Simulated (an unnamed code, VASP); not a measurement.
**Cross-check of HgPd (Potarite) between VASP and the unnamed code**

One calculation is typed for both programs; each brings its own data sets and cutoff. How far apart do they land?

Program: the unnamed code. Level of theory: plane waves, with VASP 6.6.1 beside it; relaxation of cell and atoms at LDA. Results are calculated unless marked as measured.

**1. The starting structure**

The structure is tetragonal, space group P4/mmm (No. 123). Conventional cell: a = 3.026 Å, b = 3.026 Å, c = 3.702 Å, α = 90.00°, β = 90.00°, γ = 90.00°. Nearest to Hg lie 8 Pd at 2.83 Å and 4 Hg at 3.03 Å. Nearest to Pd lie 8 Hg at 2.83 Å and 4 Pd at 3.03 Å. Farther neighbours are not listed.

**2. VASP: relaxation of cell and atoms, LDA**

The relaxed volume is the usual yardstick between codes: its relative difference is about their pressure difference at one cell divided by the bulk modulus.

Lines of VASP's logs that name or quote its potential files are left out.

Input file INCAR:

```
SYSTEM = HgPd
PREC = Accurate
ENCUT = 520
EDIFF = 1E-06
NELM = 100
ISMEAR = -1
SIGMA = 0.05
LREAL = .FALSE.
ALGO = Normal
GGA = CA
NBANDS = 17
LORBIT = 11
LWAVE = .FALSE.
LCHARG = .FALSE.
KPAR = 2
IBRION = 2
NSW = 60
ISIF = 3
EDIFFG = -0.01
```

Input file POSCAR:

```
HgPd
1.0
    3.0260000000      0.0000000000      0.0000000000
    0.0000000000      3.0260000000      0.0000000000
    0.0000000000      0.0000000000      3.7020000000
Hg Pd
1 1
Direct
    0.0000000000      0.0000000000      0.0000000000
    0.5000000000      0.5000000000      0.5000000000
```

Input file KPOINTS:

```
Automatic mesh
0
Gamma
6 6 5
0 0 0
```

Potentials, in the order of the species: Hg and Pd (PBE family, release 64).

Launch:

```bash
$ mpirun -np 2 vasp_std
```

Numbers of over 12 decimals in the logs are rounded to 6 here.

The program printed:

```text
[banner, memory and clock lines left out]
running    2 mpi-ranks, on    1 nodes
 distrk:  each k-point on    1 cores,    2 groups
 distr:  one band on    1 cores,    1 groups

 POSCAR found type information on POSCAR HgPd
 POSCAR found :  2 types and       2 ions
|                                                                             |
|               ----> ADVICE to this user running VASP <----                  |
|                                                                             |
|     You enforced a specific xc type in the INCAR file but a different       |
|     [... a line on the potential file left out ...]
|     I HOPE YOU KNOW WHAT YOU ARE DOING!                                     |
|                                                                             |

 LDA part: xc-table for (Slater(with rela. corr.)+CA(PZ))
 , standard interpolation
 POSCAR, INCAR and KPOINTS ok, starting setup
 FFT: planning ... GRIDC
 FFT: planning ... GRID_SOFT
 FFT: planning ... GRID
 WAVECAR not read
 entering main loop
       N       E                     dE             d eps       ncg     rms          rms(c)
DAV:   1     0.150967700954E+03    0.15097E+03   -0.12102E+04  1020   0.130E+03
DAV:   2    -0.565299699005E+01   -0.15662E+03   -0.14872E+03  1040   0.313E+02
DAV:   3    -0.850006744740E+01   -0.28471E+01   -0.28392E+01  1208   0.484E+01
DAV:   4    -0.851121347895E+01   -0.11146E-01   -0.11145E-01  1266   0.265E+00
DAV:   5    -0.851134217027E+01   -0.12869E-03   -0.12869E-03  1257   0.324E-01    0.997E+00
DAV:   6    -0.804503022759E+01    0.46631E+00   -0.83569E-01  1196   0.145E+01    0.691E+00
DAV:   7    -0.800159016718E+01    0.43440E-01   -0.21164E-01  1174   0.429E+00    0.273E+00
DAV:   8    -0.799399289459E+01    0.75973E-02   -0.37790E-02  1184   0.206E+00    0.121E+00
DAV:   9    -0.799160879408E+01    0.23841E-02   -0.90195E-03  1145   0.129E+00    0.141E-01
DAV:  10    -0.799159626646E+01    0.12528E-04   -0.24068E-04  1230   0.139E-01    0.539E-02
DAV:  11    -0.799158677414E+01    0.94923E-05   -0.32169E-05  1142   0.561E-02    0.498E-03
DAV:  12    -0.799158662921E+01    0.14493E-06   -0.20477E-06   852   0.216E-02
   1 F= -.79915866E+01 E0= -.79889473E+01  d E =-.799159E+01
[...]
2 F= -.79834547E+01 E0= -.79811445E+01  d E =0.813192E-02
[...]
3 F= -.79985832E+01 E0= -.79961050E+01  d E =-.699658E-02
[...]
4 F= -.79985787E+01 E0= -.79960989E+01  d E =-.699204E-02
[...]
5 F= -.79986006E+01 E0= -.79961390E+01  d E =-.219465E-04
[...]
6 F= -.79986528E+01 E0= -.79962428E+01  d E =-.741083E-04
 curvature:  -2.44 expect dE=-0.679E-04 dE for cont linesearch -0.270E-04
 ZBRENT: increasing intervall
 opt :   8.8056  next Energy=    -7.998696 (dE=-0.117E-03)
 bond charge predicted
       N       E                     dE             d eps       ncg     rms          rms(c)
DAV:   1    -0.800028847316E+01   -0.16357E-02   -0.11632E-01  1054   0.268E+00    0.223E-01
DAV:   2    -0.799914986892E+01    0.11386E-02   -0.57115E-04  1141   0.264E-01    0.119E-01
DAV:   3    -0.799865089328E+01    0.49898E-03   -0.62623E-04  1076   0.220E-01    0.293E-02
DAV:   4    -0.799865361224E+01   -0.27190E-05   -0.42496E-05  1121   0.636E-02    0.216E-02
DAV:   5    -0.799865351360E+01    0.98641E-07   -0.84532E-07   600   0.106E-02
   7 F= -.79986535E+01 E0= -.79963060E+01  d E =-.748434E-04
 curvature:  -3.90 expect dE=-0.506E-04 dE for cont linesearch -0.259E-04
 trial: gam= 0.00000 g(F)=  0.564E-61 g(S)=  0.130E-04 ort =-0.127E-04 (trialstep = 0.247E+01)
 search vector abs. value=  0.130E-04
 reached required accuracy - stopping structural energy minimisation
```

Parts of OUTCAR (step 2):

```text
ion  position               nearest neighbor table
   1  0.000  0.000  0.000-   2 2.83   2 2.83   2 2.83   2 2.83   2 2.83   2 2.83   2 2.83   2 2.83

  LATTYP: Found a simple tetragonal cell.
 ALAT       =     3.0260000000
 C/A-ratio  =     1.2233972241

 Subroutine GETGRP returns: Found 16 space group operations
 (whereof 16 operations were pure point group operations)

The static configuration has the point symmetry D_4h.

 Found     30 irreducible k-points:

   k-points           NKPTS =     30   k-points in BZ     NKDIM =     30   number of bands    NBANDS=     17

   dimension x,y,z NGX =    24 NGY =   24 NGZ =   28
   dimension x,y,z NGXF=    48 NGYF=   48 NGZF=   56

   ENCUT  =  520.0 eV  38.22 Ry    6.18 a.u.   5.63  5.63  6.88*2*pi/ulx,y,z

   NELECT =      22.0000    total number of electrons

 k-points in reciprocal lattice and weights: Automatic mesh
   0.00000000  0.00000000  0.00000000       0.006
   0.16666667  0.00000000  0.00000000       0.022
   0.33333333  0.00000000  0.00000000       0.022
   0.50000000  0.00000000  0.00000000       0.011
   0.16666667  0.16666667  0.00000000       0.022
   0.33333333  0.16666667  0.00000000       0.044
   0.50000000  0.16666667  0.00000000       0.022
   0.33333333  0.33333333  0.00000000       0.022
   0.50000000  0.33333333  0.00000000       0.022
[...]
0.50000000  0.33333333  0.40000000       0.044
   0.50000000  0.50000000  0.40000000       0.011

 average (electrostatic) potential at core
       1 -36.6641       2 -73.2766

 E-fermi :   7.0158

 k-point     1 :       0.0000    0.0000    0.0000
  band No.  band energies     occupation
    ...
      7       3.4535      2.00000
      8       4.1309      2.00000
      9       5.3607      2.00000
     10       5.3607      2.00000
     11       5.4750      2.00000
     12       9.6272      0.00000
     13      15.0124      0.00000
     14      15.0124      0.00000
     15      15.6705      0.00000
     16      22.0522      0.00000
    ...

 k-point     2 :       0.1667    0.0000    0.0000
  band No.  band energies     occupation
    ...
      7       3.5541      2.00000
      8       4.1545      2.00000
      9       4.6071      2.00000
     10       5.1408      2.00000
     11       5.2426      2.00000
     12      11.0967      0.00000
     13      11.9783      0.00000
     14      16.1052      0.00000
     15      16.2449      0.00000
     16      22.6433      0.00000
    ...

 k-point     3 :       0.3333    0.0000    0.0000
  band No.  band energies     occupation
    ...
      7       3.4231      2.00000
      8       3.6569      2.00000
      9       4.2800      2.00000
     10       4.5777      2.00000
     11       4.9938      2.00000
     12       8.3932      0.00000
     13      14.1199      0.00000
     14      16.4199      0.00000
     15      18.8588      0.00000
     16      20.5237      0.00000
    ...

  Total       -0.0160600     -0.0160600      0.0047262      0.0000000      0.0000000     -0.0000000
  in kB       -0.7745025     -0.7745025      0.2279258      0.0000000      0.0000000     -0.0000000
  external PRESSURE =      -0.4403597 kB  Pullay stress =       0.0000000 kB

  energy-cutoff  :      520.00
  volume of cell :       33.22
      direct lattice vectors                 reciprocal lattice vectors
     3.014551193 -0.000000000 -0.000000000     0.331724338 -0.000000000 -0.000000000
    -0.000000000  3.014551193 -0.000000000     0.000000000  0.331724338 -0.000000000
     0.000000000  0.000000000  3.655844837     0.000000000  0.000000000  0.273534585

 POSITION                                       TOTAL-FORCE (eV/Angst)
 -----------------------------------------------------------------------------------
      0.00000      0.00000     -0.00000         0.000000      0.000000      0.000000
      1.50728      1.50728      1.82792        -0.000000     -0.000000      0.000000
 -----------------------------------------------------------------------------------
    total drift:                                0.000000      0.000000     -0.000000

  FREE ENERGIE OF THE ION-ELECTRON SYSTEM (eV)
  ---------------------------------------------------
  free  energy   TOTEN  =        -7.9986535136 eV

  energy  without entropy=       -7.9939584921  energy(sigma->0) =       -7.99630600

 reached required accuracy - stopping structural energy minimisation

 total charge
# of ion       s       p       d       tot
------------------------------------------
    1        0.757   0.503   9.340  10.600
    2        0.387   0.412   8.638   9.438
--------------------------------------------------
tot          1.145   0.916  17.978  20.038

[... 3 further parts left out ...]
```

CONTCAR:

```
HgPd
   1.00000000000000
     3.0145511926974922   -0.0000000000000000   -0.0000000000000000
    -0.0000000000000000    3.0145511926974922   -0.0000000000000000
     0.0000000000000000    0.0000000000000000    3.6558448365849503
  Hg              Pd
     1     1
Direct
     0.0000000000000000    0.0000000000000000    0.0000000000000000
     0.5000000000000000    0.5000000000000000    0.5000000000000000
```

The PAW data sets were made with PBE, though LDA sets exist; this is a small mismatch. The run keeps the 16 symmetry operations of its start, so it cannot find a distortion of lower symmetry.

**3. The unnamed code: relaxation of cell and atoms, LDA**

The unnamed code runs on its default PAW (the set named soft_2) files.

The same cell, functional (in two slightly different forms), mesh and smearing now go to the unnamed code, which takes its cutoff from its data sets.

Input file input.yaml:

```yaml
crystal:
  lattice:
    - [3.026, 0.0, 0.0]
    - [0.0, 3.026, 0.0]
    - [0.0, 0.0, 3.702]
  atoms:
    - { symbol: Hg, position: [0.0, 0.0, 0.0] }
    - { symbol: Pd, position: [0.5, 0.5, 0.5] }
hamiltonian:
  xc: lda
  pseudopotentials: { kind: paw }
kpoints:
  mp_grid: { grid: [6, 6, 5] }
scf:
  occupations: { method: fermi_dirac, width: 0.05 }
relax:
  f_tol: 0.01
  max_steps: 60
  cell: { stress_tol: 0.05 }
output:
  forces: true
  stress: true
```

Launch:

```bash
$ dft run input.yaml --threads 4 --pin off --max-ram 9216MiB --backend cpu --events-out ev --progress --plain --runs-dir out
```

The program printed:

```text
Engine: dft, aarch64-unknown-linux-gnu
Pseudopotentials: kind: paw
Pseudopotential: Hg, paw, valence charge 20, recommended cutoff 420 eV (normal), Hg.paw
Pseudopotential: Pd, paw, valence charge 18, recommended cutoff 420 eV (normal), Pd.paw
Functional definition: SPW92
  exchange = slater_x
  correlation = pw_c
Crystal: 2 atoms, lattice volume = 33.898 Å³
Basis set: ecut = 420 eV, 629 PW (Γ)
Bands: 23, of which v1, the nominal top of the filled ones, is band 19 counted from 1 (18 counted from 0)
Symmetry: 16 space group operations
Space group: P4/mmm (ITA 123), of the structure as read, at distance tolerance 3.2e-5 Å
k-points: 30 of 180
Non-local potential: Hg, projectors of the file, l = 0: 3, l = 1: 2, l = 2: 2, l = 3: 1
Non-local potential: Pd, projectors of the file, l = 0: 2, l = 1: 2, l = 2: 2, l = 3: 1
PAW form: soft (Blöchl's): semilocal exchange-correlation on the pseudo side does not see the compensation charge
PAW frozen core: Hg, regenerated for the run's functional, and the local potential with it (the file was generated under x = pbe(κ = 0.804, μ = 0.219515), c = pbe(β = 0.066725))
PAW frozen core: Pd, regenerated for the run's functional, and the local potential with it (the file was generated under x = pbe(κ = 0.804, μ = 0.219515), c = pbe(β = 0.066725))
PAW one-centre angular grid: Hg, 590 points (default); XC on 64 Gauss nodes
PAW one-centre angular grid: Pd, 590 points (default); XC on 64 Gauss nodes
Initial density: superposition of atomic densities (neutral atoms: chi_scale 0, normalization atom), corrected by the library's trained network
Initial wavefunctions: pseudopotential atomic-orbital guess
Functional: x = slater, c = lda
SCF iter   1: F=—  HF=-20367.545969 eV  |F-HF|=—  |Δ(HF+E_count)|=         —  Δρ=1.50e-2  dr2=8.29e-2  ethr=1.77e-3  ⟨swp⟩=5.6  Hψ=2760  notcnv=0
preconditioner: auto → Kerker (q_TF=auto, 2.781 Å⁻¹)  [metal: Δε(μ)=0.046 eV  Ē_g=11.296 eV  σ=0.050 eV  W_gap=0.23  n_scr=14 (ndim 8)  ℏωp=29.9 eV  f_vac=0.000  D(μ)=0.68/eV (n_scr^D=2)]
SCF iter   2: F=—  HF=-20367.529750 eV  |F-HF|=—  |Δ(HF+E_count)|=   1.62e-2  Δρ=4.06e-3  dr2=2.90e-3  ethr=2.18e-4  ⟨swp⟩=2.1  Hψ=1162  notcnv=0  defer=1
preconditioner: auto → none  [insulator: Δε(μ)=0.133 eV  Ē_g=11.326 eV  σ=0.050 eV  W_gap=0.58  n_scr=14 (ndim 8)  ℏωp=29.9 eV  f_vac=0.000  D(μ)=0.58/eV (n_scr^D=2)  ε∞_Penn≈8.0]
SCF iter   3: F=—  HF=-20367.528745 eV  |F-HF|=—  |Δ(HF+E_count)|=   1.01e-3  Δρ=1.39e-3  dr2=2.38e-4  ethr=7.64e-6  ⟨swp⟩=2.6  Hψ=1189  notcnv=0  defer=1
SCF iter   4: F=—  HF=-20367.528696 eV  |F-HF|=—  |Δ(HF+E_count)|=   4.82e-5  Δρ=2.94e-4  dr2=1.17e-5  ethr=6.26e-7  ⟨swp⟩=2.6  Hψ=1225  notcnv=0  defer=1
SCF iter   5: F=—  HF=-20367.528713 eV  |F-HF|=—  |Δ(HF+E_count)|=   1.63e-5  Δρ=4.91e-5  dr2=4.75e-7  ethr=3.08e-8  ⟨swp⟩=2.5  Hψ=1170  notcnv=0  defer=1
SCF iter   6: F=-20367.528713 eV  HF=-20367.528713 eV  |F-HF|=8.75e-9  |Δ(HF+E_count)|=   6.73e-7  Δρ=1.00e-5  dr2=3.70e-8  ethr=2.63e-10  ⟨swp⟩=4.0  Hψ=2250  notcnv=0
SCF 1 converged in 6 iterations: F = -20367.528713 eV  dr2 = 3.70e-8
  greatest PAW one-centre occupation: 1.000 electrons in one spin orbital (limit 2), on the Hg atom at site 0 (counted from 0), in its partial waves of l = 0
relax step   1: F+E_penalty+E_count = -20367.52871335 eV  Δ(F+E_penalty+E_count) = +0.000e0 eV  max|allowed force component| = 5.029e-29 eV/Å  Δτ_max = 0.0000 Å  P = -4.966 GPa  Ω = 33.898 Å³  (6 SCF iters, dr2 threshold 1.00e-7 eV, accepted)
[...]
relax step   2: F+E_penalty+E_count = -20367.49542906 eV  Δ(F+E_penalty+E_count) = +3.328e-2 eV  max|allowed force component| = 2.485e-29 eV/Å  Δτ_max = 0.0000 Å  P = +10.301 GPa  Ω = 31.115 Å³  energy of the carried Pulay correction = +7.260e-4 eV  (6 SCF iters, dr2 threshold 2.00e-7 eV, rejected (line search))
[...]
relax step   3: F+E_penalty+E_count = -20367.54618147 eV  Δ(F+E_penalty+E_count) = -1.747e-2 eV  max|allowed force component| = 5.187e-29 eV/Å  Δτ_max = 0.0000 Å  P = -0.652 GPa  Ω = 32.941 Å³  energy of the carried Pulay correction = +2.430e-4 eV  (7 SCF iters, accepted)
[...]
relax step   4: F+E_penalty+E_count = -20367.54656730 eV  Δ(F+E_penalty+E_count) = -3.858e-4 eV  max|allowed force component| = 4.575e-29 eV/Å  Δτ_max = 0.0000 Å  P = -0.009 GPa  Ω = 32.815 Å³  energy of the carried Pulay correction = +2.762e-4 eV  (6 SCF iters, dr2 threshold 2.00e-7 eV, accepted)
[...]
relax step   5: F+E_penalty+E_count = -20367.54665039 eV  Δ(F+E_penalty+E_count) = -8.309e-5 eV  max|allowed force component| = 1.282e-29 eV/Å  Δτ_max = 0.0000 Å  P = +0.081 GPa  Ω = 32.797 Å³  energy of the carried Pulay correction = +2.812e-4 eV  (6 SCF iters, dr2 threshold 7.35e-8 eV, accepted)
[...]
relax step   6: F+E_penalty+E_count = -20367.54667009 eV  Δ(F+E_penalty+E_count) = -1.970e-5 eV  max|allowed force component| = 1.952e-29 eV/Å  Δτ_max = 0.0000 Å  P = +0.002 GPa  Ω = 32.813 Å³  energy of the carried Pulay correction = +2.778e-4 eV  (6 SCF iters, dr2 threshold 3.83e-8 eV, accepted)
[...]
relax step   7: F+E_penalty+E_count = -20367.54636477 eV  Δ(F+E_penalty+E_count) = +3.053e-4 eV  max|allowed force component| = 6.903e-30 eV/Å  Δτ_max = 0.0000 Å  P = +0.009 GPa  Ω = 32.813 Å³  stress off target by 4.69e-2 GPa  SCF on the basis re-selected at this cell (its energy is not comparable with the rows above)  (6 SCF iters)
basis re-selected at this cell: Δ(F+E_penalty+E_count) = +3.053e-4 eV, ΔP = +0.007 GPa vs the last step (what re-selecting the basis moved, of the pressure what is left beyond the Pulay correction that the steps carried, after the strain that the cell walked since its last selection, with what the two solves' SCF thresholds leave and, on support functions, any second-order correction that the steps lacked; it is no m [...]
SCF converged after 6 iterations
Free energy (F): -20367.546365 eV
Harris-Foulkes:  -20367.546365 eV  (|F-HF|=0.00e0)
Internal energy: -20367.541782 eV  (E = F + TS)
E sigma→0 (E₀):  -20367.544073 eV
Entropy (-TS):   -0.004583 eV (-2.291 meV/atom)
Fermi energy:    20.326958 eV
--- Per-component energies (eV) ---
  E_band       = -426.221858
  E_kinetic    = 1120.655503
  E_local      = -3823.399394  (includes V_loc(G=0)·N_el)
  E_nonlocal   = 303.389928
  E_hartree    = 1613.558445
  E_xc         = -388.301752
  E_vxc        = -475.538039  (∫ρ·V_xc dr)
  E_paw        = -13277.744767  (= ΣΔE_a)
  E_vpaw       = -778.447780  (= ΣTr[D̂ρ^β])
  E_aug_tail   = 0.001040  (compensation charges beyond the density's cutoff)
  E_ewald      = -5916.957613
  E_core_change = 1.256827  (= ΣΔE_core)
  E_smearing   = -0.004583  (= −TS)
  E_closure    = -0.000000  (closes the sum)
  Σ components = -20367.546365   (vs F -20367.546365, Δ=0.00e0)
--- Forces (eV/Å), atoms counted from 1 ---
  atom   1  Hg     0.00000000    -0.00000000     0.00000000
  atom   2  Pd     0.00000000     0.00000000     0.00000000
  max |Σ_I F_I| component: 1.30e-29 eV/Å
--- Stress (GPa, compression-positive) ---
       -0.009489       0.000000       0.000000
        0.000000      -0.009489       0.000000
        0.000000       0.000000       0.046858
  P = ⅓ Tr σ = 0.0093 GPa (0.093 kbar)
--- Relaxed structure (6 steps of the walk, 5 accepted, 1 SCFs on fresh bases) ---
  F+E_penalty+E_count = -20367.54636477 eV   max|allowed force component| = 6.903e-30 eV/Å   (the final SCF, on the basis selected at the relaxed cell)
  cell:  # Å, volume = 32.8132 Å³
    - [3.003174, 0, 0.0]
    - [0, 3.003174, 0.0]
    - [0.0, 0.0, 3.638204]
  atoms:
    - { symbol: Hg, position: [0, 0, 0.0] }
    - { symbol: Pd, position: [0.5, 0.5, 0.5] }
```

It took 2.9 s on 4 threads of Arm Neoverse V2, shared host; peak memory 0.31 GiB.

**4. Differences**

Known differences besides the potentials themselves: the two LDA forms differ slightly; both relaxations stop at a tolerance, which leaves soft axes loose, and VASP keeps its plane-wave basis; the data sets hold 38 valence electrons in the unnamed code (default PAW (the set named soft_2) files) and 22 in VASP; the cutoff is 420 eV in the unnamed code and 520 eV in VASP; the unnamed code makes its cores anew for this functional, VASP keeps those of its PBE data sets; VASP's log shows a relativistic correction to its local exchange, the unnamed code's none; the unnamed code adds a Pulay correction to the stress that steers its cell, VASP none. Total energies have different zeros and are not compared.

Compared:

```csv
quantity,unnamed code,VASP,difference
volume (Å³),32.81,33.22,-1.23 %
"edge a after relaxation, in the typed setting (Å)",3.003,3.015,-0.38 %
"edge c after relaxation, in the typed setting (Å)",3.638,3.656,-0.48 %
```

The walks stopped with 0.01 GPa left in the unnamed code and -0.04 GPa in VASP; each walk ends within a tolerance, so the volume difference is uncertain by about these residues over the bulk modulus, most in soft cells.

A further unnamed-code single point at VASP's end cell gives -2.00 GPa where VASP has -0.04 GPa.

**5. Results**

```yaml
difference_in_volume_relaxation_of_cell_and_atoms_lda: -1.2 %
```

The difference in volume is -1.2 % (relaxation of cell and atoms, LDA), at about the 1.2 % picked in this series as the mark of a large difference, as far as the stopping tolerances let one tell. A pressure difference of -1.96 GPa at VASP's end cell goes with -1.2 % of volume. How closely two codes agree says nothing of how well the functional describes the real material.

[Lines on the potential files, build, host, timing and source positions are cut from VASP's logs without a mark.]

[Logs are printed without paths, hosts, clocks, repeated set-up lines and the standing remarks that a program may print on its own settings, such as how far it seeks lower states.]

[Hosts, paths, dates, database ids (printed as entryN), source tags and the programs' standing remarks are cut or masked in the printed files.]

[VASP's PBE data sets in a run with another functional are called a small mismatch above; for pressures it isn't always small: they can move by 1 GPa and more.]
